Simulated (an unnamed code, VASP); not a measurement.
# In4Ga12Sb13As3 (Ga0.78In0.22As0.20Sb0.80, zincblende): VASP beside the unnamed code

One calculation is typed for both programs; each brings its own data sets. How far apart do they land? The cell is invented: As first built, before any earlier steps moved the atoms or strained the cell (in the runner's words): 1x2x2 conventional cells of the GaSb type (32 atoms: 12 Ga, 3 As, 4 In, 13 Sb); Ga/In and Sb/As share their sites, the best of 600 random draws by like-pair counts in two shells; start lattice by linear mixing of the end members' cells; atoms moved at random by 0.02 A. It may not be a known or stable phase. Of the first pair: The structure shown is the start of the unnamed-code relaxation below; VASP solves that cell, so the two are compared at the walk's first step.

Program: the unnamed code. Level of theory: plane waves, with VASP 6.6.1 beside it; r2SCAN. Results are calculated unless marked as measured.

## Step 1: Starting point

The cell holds 32 atoms: 12 Ga, 3 As, 4 In and 13 Sb. Cell: a = 6.131 Å, b = 12.257 Å, c = 12.253 Å, α = 90.0°, β = 90.1°, γ = 90.0°. It derives from GaSb (GaSb type, space group 216), repeated 1×2×2. As first built, before any earlier steps moved the atoms or strained the cell (in the runner's words): 1x2x2 conventional cells of the GaSb type (32 atoms: 12 Ga, 3 As, 4 In, 13 Sb); Ga/In and Sb/As share their sites, the best of 600 random draws by like-pair counts in two shells; start lattice by linear mixing of the end members' cells; atoms moved at random by 0.02 A.

## Step 2: unnamed code: relaxation, r2SCAN

The unnamed code runs on its default PAW (the set named soft_2) files.

The two programs are compared at the cell with which this relaxation starts, whose forces are those of its first step.

Contents of input.yaml:

```yaml
crystal:
  lattice:
    - [6.13078, 0.00046, -0.00269]
    - [0.00092, 12.25687, -8.0e-05]
    - [-0.00538, -8.0e-05, 12.25291]
  atoms:
    - { symbol: Ga, position: [0.49985, 0.99909, 0.2566] }
    - { symbol: Ga, position: [0.48596, 0.26476, 0.00527] }
    - { symbol: Ga, position: [0.00383, 0.99889, 0.49799] }
    - { symbol: Ga, position: [0.00155, 0.25734, 0.74807] }
    - { symbol: Ga, position: [0.51179, 0.26023, 0.49438] }
    - { symbol: Ga, position: [0.01871, 0.49282, 0.00424] }
    - { symbol: Ga, position: [0.00217, 0.74549, 0.25705] }
    - { symbol: Ga, position: [0.49892, 0.49068, 0.25274] }
    - { symbol: Ga, position: [0.97102, 0.501, 0.4997] }
    - { symbol: Ga, position: [0.98559, 0.73438, 0.7365] }
    - { symbol: Ga, position: [0.51086, 0.50407, 0.74157] }
    - { symbol: Ga, position: [0.50807, 0.73941, 0.50325] }
    - { symbol: As, position: [0.26171, 0.38283, 0.12485] }
    - { symbol: As, position: [0.73698, 0.38339, 0.37893] }
    - { symbol: As, position: [0.7432, 0.6203, 0.62053] }
    - { symbol: In, position: [0.99518, 0.00324, 0.00114] }
    - { symbol: In, position: [0.99979, 0.26391, 0.25239] }
    - { symbol: In, position: [0.49607, 0.00304, 0.74428] }
    - { symbol: In, position: [0.50047, 0.74308, 0.0016] }
    - { symbol: Sb, position: [0.26166, 0.12577, 0.3806] }
    - { symbol: Sb, position: [0.72043, 0.13185, 0.12797] }
    - { symbol: Sb, position: [0.25015, 0.14115, 0.87627] }
    - { symbol: Sb, position: [0.24825, 0.38043, 0.61962] }
    - { symbol: Sb, position: [0.76505, 0.13456, 0.61638] }
    - { symbol: Sb, position: [0.75063, 0.37916, 0.87601] }
    - { symbol: Sb, position: [0.24861, 0.6173, 0.37826] }
    - { symbol: Sb, position: [0.24808, 0.87379, 0.13771] }
    - { symbol: Sb, position: [0.76656, 0.61275, 0.13349] }
    - { symbol: Sb, position: [0.74973, 0.87141, 0.3783] }
    - { symbol: Sb, position: [0.23939, 0.61614, 0.86557] }
    - { symbol: Sb, position: [0.23805, 0.86332, 0.61817] }
    - { symbol: Sb, position: [0.76251, 0.86532, 0.86441] }
kpoints:
  mp_grid: { grid: [3, 2, 2], shift: [0.0, 0.5, 0.5] }
hamiltonian:
  xc: r2scan
scf:
  occupations: { method: fermi_dirac, width: 0.01 }
output:
  forces: true
  stress: true
relax:
  f_tol: 0.02
  max_steps: 45
  cell: { stress_tol: 0.1 }
```

Started as:

```console
> dft run input.yaml --threads 8 --pin off --max-ram 15360MiB --backend cpu --events-out ev --progress --plain --runs-dir out
```

Numbers of over 12 decimals in the logs are rounded to 6 here.

Log:

```text
The last accepted step is kept in <dir> (removed where the run ends without a failure and the disk answers)
Engine: dft, aarch64-unknown-linux-gnu
Pseudopotentials: kind: paw
Pseudopotential: Ga, paw, valence charge 13, recommended cutoff 500 eV (meta_gga), Ga.paw
Pseudopotential: As, paw, valence charge 15, recommended cutoff 500 eV (meta_gga), As.paw
Pseudopotential: In, paw, valence charge 13, recommended cutoff 500 eV (meta_gga), In.paw
Pseudopotential: Sb, paw, valence charge 15, recommended cutoff 500 eV (meta_gga), Sb.paw
Functional definition: r2SCAN
  parameter k0 = 0.174
  parameter k1 = 0.065
  parameter a1 = 4.9479
  exchange = r2scan_x(k0 = k0, k1 = k1, a1 = a1)
  correlation = r2scan_c
Crystal: 32 atoms, lattice volume = 920.735 Å³
Basis set: ecut = 500 eV, 23291 PW (Γ), exchange–correlation on 180×360×360 points (64 copies of the dense FFT grid, shifted against one another)
Bands: 269, of which v1, the nominal top of the filled ones, is band 224 counted from 1 (223 counted from 0)
Symmetry: 1 space group operations
Space group: P1 (ITA 1), of the structure as read, at distance tolerance 9.7e-5 Å
k-points: 6 of 12 (time reversal used)
Non-local potential: Ga, projectors of the file, l = 0: 2, l = 1: 2, l = 2: 3, l = 3: 1
Non-local potential: As, projectors of the file, l = 0: 2, l = 1: 2, l = 2: 3, l = 3: 1
Non-local potential: In, projectors of the file, l = 0: 2, l = 1: 2, l = 2: 2, l = 3: 2
Non-local potential: Sb, projectors of the file, l = 0: 2, l = 1: 2, l = 2: 2, l = 3: 2
PAW form: soft (Blöchl's): semilocal exchange-correlation on the pseudo side does not see the compensation charge
PAW frozen core: Ga, regenerated for the run's functional (the file was generated under x = pbe(κ = 0.804, μ = 0.219515), c = pbe(β = 0.066725))
PAW frozen core: As, regenerated for the run's functional (the file was generated under x = pbe(κ = 0.804, μ = 0.219515), c = pbe(β = 0.066725))
PAW frozen core: In, regenerated for the run's functional (the file was generated under x = pbe(κ = 0.804, μ = 0.219515), c = pbe(β = 0.066725))
PAW frozen core: Sb, regenerated for the run's functional (the file was generated under x = pbe(κ = 0.804, μ = 0.219515), c = pbe(β = 0.066725))
PAW one-centre angular grid: Ga, 590 points (default); XC on 160 Gauss nodes
PAW one-centre angular grid: As, 590 points (default); XC on 160 Gauss nodes
PAW one-centre angular grid: In, 590 points (default); XC on 289 of its mesh's 2783 points in the sphere
PAW one-centre angular grid: Sb, 590 points (default); XC on 160 Gauss nodes
Initial density: superposition of atomic densities (neutral atoms: chi_scale 0, normalization atom), corrected by the library's trained network
Initial wavefunctions: pseudopotential atomic-orbital guess
Functional: x = r2scan, c = r2scan; τ floored in thin density (d = 2e-4 eV/Å³)
SCF iter   1: F=—  HF=-167020.762981 eV  |F-HF|=—  |Δ(HF+E_count)|=         —  Δρ=7.37e-3  dr2=2.25e-1  dr2_τ=7.00e-2  ethr=1.77e-3  ⟨swp⟩=6.0  Hψ=6022  notcnv=0  defer=11
preconditioner: auto → Resta (q_TF=auto, 2.420 Å⁻¹)  ε∞=3.1  [insulator: Δε(μ)=0.886 eV  Ē_g=14.414 eV  σ=0.010 eV  W_gap=1.00  n_scr=232 (ndim 8)  ℏωp=20.8 eV  f_vac=0.091  D(μ)=0.00/eV (n_scr^D=0)  ε∞_Penn≈3.1]
SCF iter   2: F=—  HF=-167020.881320 eV  |F-HF|=—  |Δ(HF+E_count)|=   1.18e-1  Δρ=2.22e-3  dr2=2.23e-2  dr2_τ=7.30e-4  ethr=5.03e-5  ⟨swp⟩=3.0  Hψ=3277  notcnv=0  defer=233
SCF iter   3: F=—  HF=-167020.879189 eV  |F-HF|=—  |Δ(HF+E_count)|=   2.13e-3  Δρ=1.63e-3  dr2=1.01e-2  dr2_τ=1.48e-4  ethr=4.98e-6  ⟨swp⟩=2.0  Hψ=2282  notcnv=0  defer=179
automatic band count: iteration 3 solves 260 bands in place of 269: the levels show a gap, and the empty bands left out lie too high to hold charge; the band table lists the bands solved (type scf.n_extra_bands for more)
SCF iter   4: F=—  HF=-167020.880441 eV  |F-HF|=—  |Δ(HF+E_count)|=   1.25e-3  Δρ=6.84e-4  dr2=2.35e-3  dr2_τ=2.89e-5  ethr=2.25e-6  ⟨swp⟩=2.2  Hψ=1827  notcnv=0  defer=179
SCF iter   5: F=—  HF=-167020.880503 eV  |F-HF|=—  |Δ(HF+E_count)|=   6.13e-5  Δρ=1.57e-4  dr2=1.60e-4  dr2_τ=2.39e-6  ethr=5.24e-7  ⟨swp⟩=2.0  Hψ=2725  notcnv=0  defer=179
SCF iter   6: F=—  HF=-167020.880526 eV  |F-HF|=—  |Δ(HF+E_count)|=   2.36e-5  Δρ=3.27e-5  dr2=1.55e-5  dr2_τ=2.04e-7  ethr=3.58e-8  ⟨swp⟩=2.0  Hψ=1885  notcnv=0  defer=179
SCF iter   7: F=—  HF=-167020.880745 eV  |F-HF|=—  |Δ(HF+E_count)|=   2.19e-4  Δρ=9.08e-6  dr2=2.72e-6  dr2_τ=2.80e-8  ethr=3.46e-9  ⟨swp⟩=2.0  Hψ=2695  notcnv=0  defer=179
SCF iter   8: F=—  HF=-167020.880745 eV  |F-HF|=—  |Δ(HF+E_count)|=   6.65e-8  Δρ=3.86e-6  dr2=2.78e-7  dr2_τ=3.67e-9  ethr=6.08e-10  ⟨swp⟩=2.0  Hψ=2725  notcnv=0  defer=179
[...]
[... from here the SCF lines of each step are left out ...]
Crystal: 32 atoms, lattice volume = 931.261 Å³
relax step   3: F+E_penalty+E_count = -167020.90056783 eV  Δ(F+E_penalty+E_count) = -1.982e-2 eV  max|allowed force component| = 2.223e-2 eV/Å  Δτ_max = 0.0057 Å  P = +0.009 GPa  Ω = 931.261 Å³  energy of the carried Pulay correction = -1.668e-3 eV  (10 SCF iters, accepted)
[...]
relax step   4: F+E_penalty+E_count = -167020.90069582 eV  Δ(F+E_penalty+E_count) = -1.280e-4 eV  max|allowed force component| = 2.460e-3 eV/Å  Δτ_max = 0.0037 Å  P = +0.000 GPa  Ω = 931.393 Å³  energy of the carried Pulay correction = -1.689e-3 eV  (6 SCF iters, dr2 threshold 3.09e-8 eV, accepted)
[...]
relax step   5: F+E_penalty+E_count = -167020.90248082 eV  Δ(F+E_penalty+E_count) = -1.785e-3 eV  max|allowed force component| = 2.455e-3 eV/Å  Δτ_max = 0.0000 Å  P = +0.002 GPa  Ω = 931.393 Å³  stress off target by 3.54e-3 GPa  SCF on the basis re-selected at this cell (its energy is not comparable with the rows above)  (5 SCF iters)
basis re-selected at this cell: Δ(F+E_penalty+E_count) = -1.785e-3 eV, ΔP = +0.002 GPa vs the last step (what re-selecting the basis moved, of the pressure what is left beyond the Pulay correction that the steps carried, after the strain that the cell walked since its last selection, with what the two solves' SCF thresholds leave and, on support functions, any second-order correction that the steps lacked; it is no m [...]
SCF converged after 5 iterations
Free energy (F): -167020.902481 eV
Harris-Foulkes:  -167020.902481 eV  (|F-HF|=1.16e-10)
Internal energy: -167020.902481 eV  (E = F + TS)
E sigma→0 (E₀):  -167020.902481 eV
Fermi energy:    7.772071 eV
--- Per-component energies (eV) ---
  E_band       = -4688.808485
  E_kinetic    = 5342.569034
  E_local      = -60857.040935  (includes V_loc(G=0)·N_el)
  E_nonlocal   = 9309.428604
  E_hartree    = 28185.467768
  E_xc         = -3422.101402
  E_vxc        = -2719.118412  (∫ρ·V_xc dr)
  E_paw        = -106166.519077  (= ΣΔE_a)
  E_vpaw       = -12306.086070  (= ΣTr[D̂ρ^β])
  E_aug_tail   = -0.000488  (compensation charges beyond the density's cutoff)
  E_vtau       = 170.504113  (kinetic-family band-sum trace: ∫τ·v_τ [+ j·A + Jᵃ·Aᵃ] dr)
  E_ewald      = -39410.937587
  E_core_change = -1.768397  (= ΣΔE_core)
  E_smearing   = -0.000000  (= −TS)
  E_closure    = 0.000000  (closes the sum)
  Σ components = -167020.902481   (vs F -167020.902481, Δ=0.00e0)
--- Forces (eV/Å), atoms counted from 1 ---
  atom   1  Ga     0.00002915     0.00055053     0.00040345
  atom   2  Ga     0.00049400     0.00004303    -0.00009376
  atom   3  Ga     0.00111385     0.00054040    -0.00000789
  atom   4  Ga    -0.00023244     0.00005825    -0.00055205
  atom   5  Ga     0.00046448    -0.00052185     0.00038475
  atom   6  Ga     0.00025551    -0.00097519     0.00040035
  atom   7  Ga    -0.00032837     0.00081751    -0.00006406
  atom   8  Ga     0.00042389     0.00031619     0.00005605
  atom   9  Ga     0.00079746    -0.00002309     0.00083245
  atom  10  Ga    -0.00030874     0.00038980    -0.00024111
  atom  11  Ga     0.00051363    -0.00017758    -0.00076134
  atom  12  Ga     0.00039810     0.00001297     0.00019666
  atom  13  As    -0.00005357     0.00086668     0.00061238
  atom  14  As    -0.00171002     0.00245528     0.00075674
  atom  15  As    -0.00063334    -0.00030125    -0.00074686
  atom  16  In    -0.00073293    -0.00067292    -0.00000398
  atom  17  In     0.00108682    -0.00155962    -0.00103081
  atom  18  In    -0.00059441     0.00075034     0.00038658
  atom  19  In    -0.00051921    -0.00028688     0.00053283
  atom  20  Sb    -0.00095399    -0.00061964    -0.00041052
  atom  21  Sb     0.00028261    -0.00048669    -0.00010595
  atom  22  Sb     0.00008347     0.00002681    -0.00048543
  atom  23  Sb    -0.00014943     0.00038250     0.00014552
  atom  24  Sb    -0.00028872     0.00025406    -0.00034060
  atom  25  Sb    -0.00091381     0.00019003    -0.00001510
  atom  26  Sb    -0.00001290     0.00001484     0.00035329
  atom  27  Sb     0.00069633    -0.00085704    -0.00002756
  atom  28  Sb    -0.00020594    -0.00103880    -0.00014904
  atom  29  Sb    -0.00065929    -0.00003825     0.00005563
  atom  30  Sb     0.00010338     0.00050955     0.00002460
  atom  31  Sb     0.00037037    -0.00033000    -0.00010637
  atom  32  Sb     0.00118451    -0.00028936     0.00000250
  max |Σ_I F_I| component: 1.35e-6 eV/Å
--- Stress (GPa, compression-positive) ---
        0.002387       0.000572       0.000569
        0.000572       0.001955       0.001078
        0.000569       0.001078       0.001847
  P = ⅓ Tr σ = 0.0021 GPa (0.021 kbar)
--- Relaxed structure (4 steps of the walk, 3 accepted, 1 SCFs on fresh bases) ---
  F+E_penalty+E_count = -167020.90248082 eV   max|allowed force component| = 2.455e-3 eV/Å   (the final SCF, on the basis selected at the relaxed cell)
  cell:  # Å, volume = 931.3932 Å³
    - [6.153058, -0.00101228, -0.00419762]
    - [-0.00202328, 12.305612, 0.000961652]
    - [-0.00839164, 0.000962829, 12.300961]
  atoms:
    - { symbol: Ga, position: [0.499398, 0.999438, 0.256823] }
    - { symbol: Ga, position: [0.485760, 0.264633, 0.00540208] }
    - { symbol: Ga, position: [0.00432816, 0.998834, 0.497965] }
    - { symbol: Ga, position: [0.00115873, 0.257565, 0.747992] }
    - { symbol: Ga, position: [0.512423, 0.260079, 0.494447] }
    - { symbol: Ga, position: [0.018942, 0.492651, 0.00455727] }
    - { symbol: Ga, position: [0.00177943, 0.745798, 0.257054] }
    - { symbol: Ga, position: [0.499018, 0.490932, 0.252801] }
    - { symbol: Ga, position: [0.971718, 0.500871, 0.499486] }
    - { symbol: Ga, position: [0.985261, 0.734194, 0.736154] }
    - { symbol: Ga, position: [0.510642, 0.504228, 0.741482] }
    - { symbol: Ga, position: [0.508294, 0.739255, 0.503402] }
    - { symbol: As, position: [0.262250, 0.382753, 0.124796] }
    - { symbol: As, position: [0.736240, 0.383462, 0.379091] }
    - { symbol: As, position: [0.743342, 0.620047, 0.620381] }
    - { symbol: In, position: [0.995753, 0.00294967, 0.00110444] }
    - { symbol: In, position: [0.999076, 0.264270, 0.252438] }
    - { symbol: In, position: [0.495885, 0.00311967, 0.744698] }
    - { symbol: In, position: [0.500135, 0.742997, 0.00143995] }
    - { symbol: Sb, position: [0.261513, 0.126027, 0.380571] }
    - { symbol: Sb, position: [0.720463, 0.131715, 0.127820] }
    - { symbol: Sb, position: [0.249510, 0.141451, 0.876242] }
    - { symbol: Sb, position: [0.248635, 0.380063, 0.619639] }
    - { symbol: Sb, position: [0.765483, 0.134349, 0.616418] }
    - { symbol: Sb, position: [0.750504, 0.379179, 0.876045] }
    - { symbol: Sb, position: [0.248307, 0.617678, 0.377945] }
    - { symbol: Sb, position: [0.248671, 0.873748, 0.137914] }
    - { symbol: Sb, position: [0.766988, 0.612768, 0.133482] }
    - { symbol: Sb, position: [0.749555, 0.871587, 0.378358] }
    - { symbol: Sb, position: [0.238908, 0.616023, 0.865453] }
    - { symbol: Sb, position: [0.238287, 0.863184, 0.618200] }
    - { symbol: Sb, position: [0.762594, 0.865048, 0.864238] }
```

It took 4.6 min on 8 threads of Arm Neoverse V2, shared host; peak memory 8.9 GiB.

The column dr2 measures how far the density is from self-consistency, as an energy; F and HF (Harris–Foulkes) agree once it is small.

(Continued in part 2 of 2.)

[Lines on the potential files, build, host, timing and source positions are cut from VASP's logs without a mark.]

[Logs are printed without paths, hosts, clocks, repeated set-up lines and the standing remarks that a program may print on its own settings, such as how far it seeks lower states.]

[Hosts, paths, dates, database ids (printed as entryN), source tags and the programs' standing remarks are cut or masked in the printed files.]

[VASP runs that did not converge can be left out without a line of their own.]
